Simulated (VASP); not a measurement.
# Sn4Pd in VASP: single point with PBEsol

Aim: the single point of Sn4Pd with PBEsol.

Program: VASP 6.6.1. These are calculated values, not measurements. Logs are shortened: lines on timing, memory, paths and dates and some standing lists are left out, and cuts for length are marked.

## 1. The cell of the first run

The typed cell holds 10 atoms: a = 6.399 Å, b = 6.562 Å, c = 6.562 Å, α = 58.82°, β = 90.00°, γ = 90.00°.

## 2. Single point, PBEsol

File INCAR:

```
SYSTEM = Sn4Pd
ALGO = Fast ; EDIFF = 1E-7
ENCUT = 520 ; GGA = PS
ISIF = 2 ; ISMEAR = 0
LASPH = .TRUE. ; LCHARG = .FALSE.
LREAL = .FALSE. ; LWAVE = .FALSE.
NBANDS = 77 ; NELM = 100
PREC = Accurate ; SIGMA = 0.1
```

File KPOINTS:

```
k-points
0
G
  6 6 6
  0 0 0
```

File POSCAR:

```
Sn4Pd
1.0
    6.3989137326      0.0000000000      0.0000000000
    0.0000000000      3.2220482729      5.7164301904
    0.0000000000     -3.2220482729      5.7164301904
Sn Pd
8 2
Direct
    0.1696853815      0.4610425983      0.7975887006
    0.8303146185      0.7975887006      0.4610425983
    0.3303146185      0.9610425983      0.2975887006
    0.6696853815      0.2975887006      0.9610425983
    0.3303193081      0.0459078672      0.7093900762
    0.6696806919      0.7093900762      0.0459078672
    0.1696806919      0.5459078672      0.2093900762
    0.8303193081      0.2093900762      0.5459078672
    0.0000000000      0.0034707577      0.0034707577
    0.5000000000      0.5034707577      0.5034707577
```

Potentials or basis: VASP PAW PBE potentials, release 64 (Sn_d, Pd).

Launch:

```
$ cat potpaw_PBE.64/Sn_d/POTCAR potpaw_PBE.64/Pd/POTCAR > POTCAR
$ mpirun -np 1 vasp_std > vasp.out
```

OUTCAR:

```text
SYSTEM = Sn4Pd
   EDIFF = 1E-7
   ENCUT = 520
   GGA = PS
   ISIF = 2
   ISMEAR = 0
   LASPH = .TRUE.
   LREAL = .FALSE.
   NELM = 100
   PREC = Accurate

 ion  position               nearest neighbor table
   1  0.170  0.461  0.798-  10 2.78   9 2.80   7 3.03   2 3.07   5 3.23   4 3.37   4 3.37   3 3.38
                             3 3.38   7 3.60   8 3.60   5 3.72
   2  0.830  0.798  0.461-  10 2.78   9 2.80   8 3.03   1 3.07   6 3.23   3 3.37   3 3.37   4 3.38
                             4 3.38   8 3.60   7 3.60   6 3.72
   3  0.330  0.961  0.298-   9 2.78  10 2.80   5 3.03   4 3.07   7 3.23   2 3.37   2 3.37   1 3.38
                             1 3.38   5 3.60   6 3.60   7 3.72
   4  0.670  0.298  0.961-   9 2.78  10 2.80   6 3.03   3 3.07   8 3.23   1 3.37   1 3.37   2 3.38
                             2 3.38   6 3.60   5 3.60   8 3.72
   5  0.330  0.046  0.709-   9 2.78  10 2.80   3 3.03   6 3.07   1 3.23   8 3.37   8 3.37   7 3.38
                             7 3.38   3 3.60   4 3.60   1 3.72
   6  0.670  0.709  0.046-   9 2.78  10 2.80   4 3.03   5 3.07   2 3.23   7 3.37   7 3.37   8 3.38
                             8 3.38   4 3.60   3 3.60   2 3.72
   7  0.170  0.546  0.209-  10 2.78   9 2.80   1 3.03   8 3.07   3 3.23   6 3.37   6 3.37   5 3.38
                             5 3.38   1 3.60   2 3.60   3 3.72
   8  0.830  0.209  0.546-  10 2.78   9 2.80   2 3.03   7 3.07   4 3.23   5 3.37   5 3.37   6 3.38
                             6 3.38   2 3.60   1 3.60   4 3.72
   9  0.000  0.003  0.003-   5 2.78   6 2.78   3 2.78   4 2.78   7 2.80   8 2.80   1 2.80   2 2.80

  10  0.500  0.503  0.503-   7 2.78   8 2.78   1 2.78   2 2.78   5 2.80   6 2.80   3 2.80   4 2.80

  LATTYP: Found a base centered orthorhombic cell.
 ALAT       =     6.4440965458
 B/A-ratio  =     1.7741603186
 C/A-ratio  =     0.9929884953

  Lattice vectors:

 A1 = (   0.0000000000,   3.2220482729,  -5.7164301904)
 A2 = (   0.0000000000,   3.2220482729,   5.7164301904)
 A3 = (   6.3989137326,   0.0000000000,   0.0000000000)

Analysis of symmetry for initial positions (statically):
=====================================================================
 Subroutine PRICEL returns:
 Original cell was already a primitive cell.

 Routine SETGRP: Setting up the symmetry group for a
 base centered orthorhombic supercell.

 Subroutine GETGRP returns: Found  4 space group operations
 (whereof  2 operations were pure point group operations)
 out of a pool of  8 trial point group operations.

The static configuration has the point symmetry C_2 .
 The point group associated with its full space group is C_2v.

Analysis of symmetry for dynamics (positions and initial velocities):
=====================================================================
 Subroutine PRICEL returns:
 Original cell was already a primitive cell.

 Routine SETGRP: Setting up the symmetry group for a
 base centered orthorhombic supercell.

 Subroutine GETGRP returns: Found  4 space group operations
 (whereof  2 operations were pure point group operations)
 out of a pool of  8 trial point group operations.

The dynamic configuration has the point symmetry C_2 .
 The point group associated with its full space group is C_2v.

 Subroutine INISYM returns: Found  4 space group operations
 (whereof  2 operations are pure point group operations),
 and found     1 'primitive' translations

----------------------------------------------------------------------------------------

                                     Primitive cell

  volume of cell :     235.7182

  direct lattice vectors                    reciprocal lattice vectors
     6.398913733  0.000000000  0.000000000     0.156276525  0.000000000  0.000000000
     0.000000000  3.222048273  5.716430190     0.000000000  0.155180791  0.087467175
     0.000000000 -3.222048273  5.716430190     0.000000000 -0.155180791  0.087467175

  length of vectors
     6.398913733  6.561948582  6.561948582     0.156276525  0.178133615  0.178133615

  position of ions in fractional coordinates (direct lattice)
     0.169685382  0.461042598  0.797588701
     0.830314618  0.797588701  0.461042598
     0.330314618  0.961042598  0.297588701
     0.669685382  0.297588701  0.961042598
     0.330319308  0.045907867  0.709390076
     0.669680692  0.709390076  0.045907867
     0.169680692  0.545907867  0.209390076
     0.830319308  0.209390076  0.545907867
     0.000000000  0.003470758  0.003470758
     0.500000000  0.503470758  0.503470758

  ion indices of the primitive-cell ions
   primitive index   ion index
                 1           1
                 2           2
                 3           3
                 4           4
                 5           5
                 6           6
                 7           7
                 8           8
                 9           9
                10          10

----------------------------------------------------------------------------------------

 KPOINTS: k-points

Automatic generation of k-mesh.
 Grid dimensions read from file:
 generate k-points for:    6    6    6

 Generating k-lattice:

  Cartesian coordinates                     Fractional coordinates (reciprocal lattice)
     0.026046087  0.000000000  0.000000000     0.166666667  0.000000000  0.000000000
     0.000000000  0.025863465  0.014577863     0.000000000  0.166666667  0.000000000
     0.000000000 -0.025863465  0.014577863     0.000000000  0.000000000  0.166666667

  Length of vectors
     0.026046087  0.029688936  0.029688936

  Shift w.r.t. Gamma in fractional coordinates (k-lattice)
     0.000000000  0.000000000  0.000000000

 Subroutine IBZKPT returns following result:
 ===========================================

 Found     52 irreducible k-points:

 Following reciprocal coordinates:
            Coordinates               Weight
  0.000000  0.000000  0.000000      1.000000
  0.166667  0.000000  0.000000      2.000000
  0.333333  0.000000  0.000000      2.000000
  0.500000  0.000000  0.000000      1.000000
  0.000000  0.166667  0.000000      4.000000
  0.166667  0.166667  0.000000      8.000000
[... 16 lines left out ...]
  0.333333  0.333333  0.166667      8.000000
  0.500000  0.333333  0.166667      4.000000
 [... further k-points ...]
   k-points           NKPTS =     52   k-points in BZ     NKDIM =     52   number of bands    NBANDS=     77
   number of dos      NEDOS =    301   number of ions     NIONS =     10
   total plane-waves  NPLWV = 120000
   dimension x,y,z NGX =    48 NGY =   50 NGZ =   50
   dimension x,y,z NGXF=    96 NGYF=  100 NGZF=  100
   ions per type =               8   2
   NGX,Y,Z   is equivalent  to a cutoff of  12.47, 12.67, 12.67 a.u.
   NGXF,Y,Z  is equivalent  to a cutoff of  24.94, 25.33, 25.33 a.u.
 SYSTEM =  Sn4Pd
   PREC   = accura    normal or accurate (medium, high low for compatibility)
   ISTART =      0    job   : 0-new  1-cont  2-samecut
   ICHARG =      2    charge: 1-file 2-atom 10-const
   ISPIN  =      1    spin polarized calculation?
   LNONCOLLINEAR =      F non collinear calculations
   LSORBIT =      F    spin-orbit coupling
   LASPH  =      T    aspherical Exc in radial PAW
   ENCUT  =  520.0 eV  38.22 Ry    6.18 a.u.  11.90 12.20 12.20*2*pi/ulx,y,z
   NELM   =    100;   NELMIN=  2; NELMDL= -5     # of ELM steps
   EDIFF  = 0.1E-06   stopping-criterion for ELM
   LREAL  =      F    real-space projection
   EDIFFG = 0.1E-05   stopping-criterion for IOM
   NSW    =      0    number of steps for IOM
   IBRION =     -1    ionic relax: 0-MD 1-quasi-New 2-CG
   NFREE  =      0    steps in history (QN), initial steepest desc. (CG)
   ISIF   =      2    stress and relaxation
   ISYM   =      2    0-nonsym 1-usesym 2-fastsym
   POTIM  = 0.5000    time-step for ionic-motion
   TEBEG  =    0.0;   TEEND  =   0.0 temperature during run
   PSTRESS=    0.0 pullay stress
   NELECT =     132.0000    total number of electrons
   NUPDOWN=      -1.0000    fix difference up-down
   EMIN   =  10.00;   EMAX   =-10.00  energy-range for DOS
   EFERMI =   0.00;   METHOD = LEGACY
   ISMEAR =     0;   SIGMA  =   0.10  broadening in eV -4-tet -1-fermi 0-gaus
   EFERMI_NEDOS =   21; number of points for ismear=-14 and -15
   IALGO  =     68    algorithm
   IMIX   =      4    mixing-type and parameters
     AMIX     =   0.40;   BMIX     =  1.00
     AMIX_MAG =   1.60;   BMIX_MAG =  1.00
  volume/ion in A,a.u.               =      23.57       159.07
  Fermi-wavevector in a.u.,A,eV,Ry     =   1.349383  2.549963 24.773939  1.820833
  Thomas-Fermi vector in A             =   2.476974
   LORBIT       =      0    0 simple, 1 ext, 2 COOP (PROOUT), +10 PAW based schemes
   GGA     = PS    functional components
   LHFCALC =     F    Hartree Fock is set to
   AEXX    =    0.0000 exact exchange contribution
   IVDW    =     0    specifies the selected vdW correction
   LEPSILON=     F    determine dielectric tensor
   LRPA    =     F    only Hartree local field effects (RPA)
 non-spin polarized calculation
 RMM-DIIS sequential band-by-band and
 Gauss-broadening in eV      SIGMA  =   0.10
  energy-cutoff  :      520.00
  volume of cell :      235.72
 maximum number of plane-waves:      6376
 NGX is ok and might be reduce to    48
   NGX = 23   NGY = 25   NGZ = 25

 number of electron     131.9999996 magnetization

 Free energy of the ion-electron system (eV)
  ---------------------------------------------------
  ext. energy  EPLUGINS =         0.00000000
  ---------------------------------------------------
  free energy    TOTEN  =       -48.76929479 eV

  energy without entropy =      -48.75227808  energy(sigma->0) =      -48.76078643

 E-fermi :   8.7186     XC(G=0): -11.0204

 val. band max:        8.7063627155   @ k =   0.0000  -0.3333   0.1667
 cond. band min:       8.7305859366   @ k =   0.1667   0.1667   0.1667
 fundamental gap:      0.0242232211
 Fermi energy:         8.7186353045

 k-point     1 :       0.0000    0.0000    0.0000
  band No.  band energies     occupation
      1     -12.7717      2.00000
      2     -12.7692      2.00000
      3     -12.7491      2.00000
      4     -12.7233      2.00000
      5     -12.7077      2.00000
      6     -12.7062      2.00000
[... 69 lines left out ...]
     76      13.8561      0.00000
     77      13.9349      0.00000

 k-point     2 :       0.1667    0.0000    0.0000
  band No.  band energies     occupation
      1     -12.7721      2.00000
      2     -12.7697      2.00000
      3     -12.7454      2.00000
      4     -12.7234      2.00000
      5     -12.7172      2.00000
      6     -12.7093      2.00000
[... 69 lines left out ...]
     76      13.9169      0.00000
     77      13.9374      0.00000
[... 1678 lines left out ...]
     76      12.4738      0.00000
     77      13.2224      0.00000

 k-point    24 :       0.5000    0.3333    0.1667
  band No.  band energies     occupation
      1     -12.7614      2.00000
      2     -12.7614      2.00000
      3     -12.7422      2.00000
      4     -12.7327      2.00000
      5     -12.7132      2.00000
      6     -12.7085      2.00000
[... 69 lines left out ...]
     76      12.6334      0.00000
     77      13.0576      0.00000

 [... further k-points ...]
[... 5 lines left out ...]
  --------------------------------------------------------------------------------------
  -------------------------------------------------------------------------------------
  Total       -0.1060529     -0.1148950     -0.1267263      0.0000000      0.0000000      0.0000000
  in kB       -0.7208418     -0.7809413     -0.8613592      0.0000000      0.0000000      0.0000000
  external PRESSURE =      -0.7877141 kB  Pullay stress =       0.0000000 kB

 VOLUME and BASIS-vectors are now :
 -----------------------------------------------------------------------------
  energy-cutoff  :      520.00
  volume of cell :      235.72
      direct lattice vectors                 reciprocal lattice vectors
     6.398913733  0.000000000  0.000000000     0.156276525  0.000000000  0.000000000
     0.000000000  3.222048273  5.716430190     0.000000000  0.155180791  0.087467175
     0.000000000 -3.222048273  5.716430190     0.000000000 -0.155180791  0.087467175

 POSITION                                       TOTAL-FORCE (eV/Angst)
 -----------------------------------------------------------------------------------
      1.08580     -1.08437      7.19488        -0.001922     -0.000268      0.003498
      5.31311      1.08437      7.19488         0.001922      0.000268      0.003498
      2.11365      2.13768      7.19488         0.001922     -0.000268      0.003498
      4.28526     -2.13768      7.19488        -0.001922      0.000268      0.003498
      2.11368     -2.13777      4.31761         0.001792      0.000230     -0.003729
      4.28523      2.13777      4.31761        -0.001792     -0.000230     -0.003729
      1.08577      1.08428      4.31761        -0.001792      0.000230     -0.003729
      5.31314     -1.08428      4.31761         0.001792     -0.000230     -0.003729
      0.00000      0.00000      0.03968         0.000000      0.000000      0.000460
      3.19946      0.00000      5.75611         0.000000      0.000000      0.000460
 -----------------------------------------------------------------------------------
    total drift:                                0.000000      0.000000      0.000456

  FREE ENERGIE OF THE ION-ELECTRON SYSTEM (eV)
  ---------------------------------------------------
  free  energy   TOTEN  =       -48.7692947879 eV

  energy  without entropy=      -48.7522780766  energy(sigma->0) =      -48.76078643
```

Run time: 36 min. Hardware: 1 thread of Oxide Virtual Turin-like, shared host; peak memory 0.76 GiB.

Results:

```yaml
Free_energy: -48.7693 eV
Pressure: -0.1 GPa
Largest_force: 0.004 eV/Å
Band_gap_on_the_k_mesh: zero (bands 66 and 67 overlap by 0.87 eV)
```

Forces in eV/Å, atoms in the order of the input:
```
Sn  -0.002  0.000  0.003
Sn   0.002  0.000  0.003
Sn   0.002  0.000  0.003
Sn  -0.002  0.000  0.003
Sn   0.002  0.000 -0.004
Sn  -0.002  0.000 -0.004
Sn  -0.002  0.000 -0.004
Sn   0.002  0.000 -0.004
Pd   0.000  0.000  0.000
Pd   0.000  0.000  0.000
```

Caveat: the PAW data sets were made with another functional, which shifts forces and pressure a little; spin-orbit coupling is left out, which moves the levels of the heavy elements.

The gap in the log of VASP goes by the Fermi energy; the results here count the filled bands.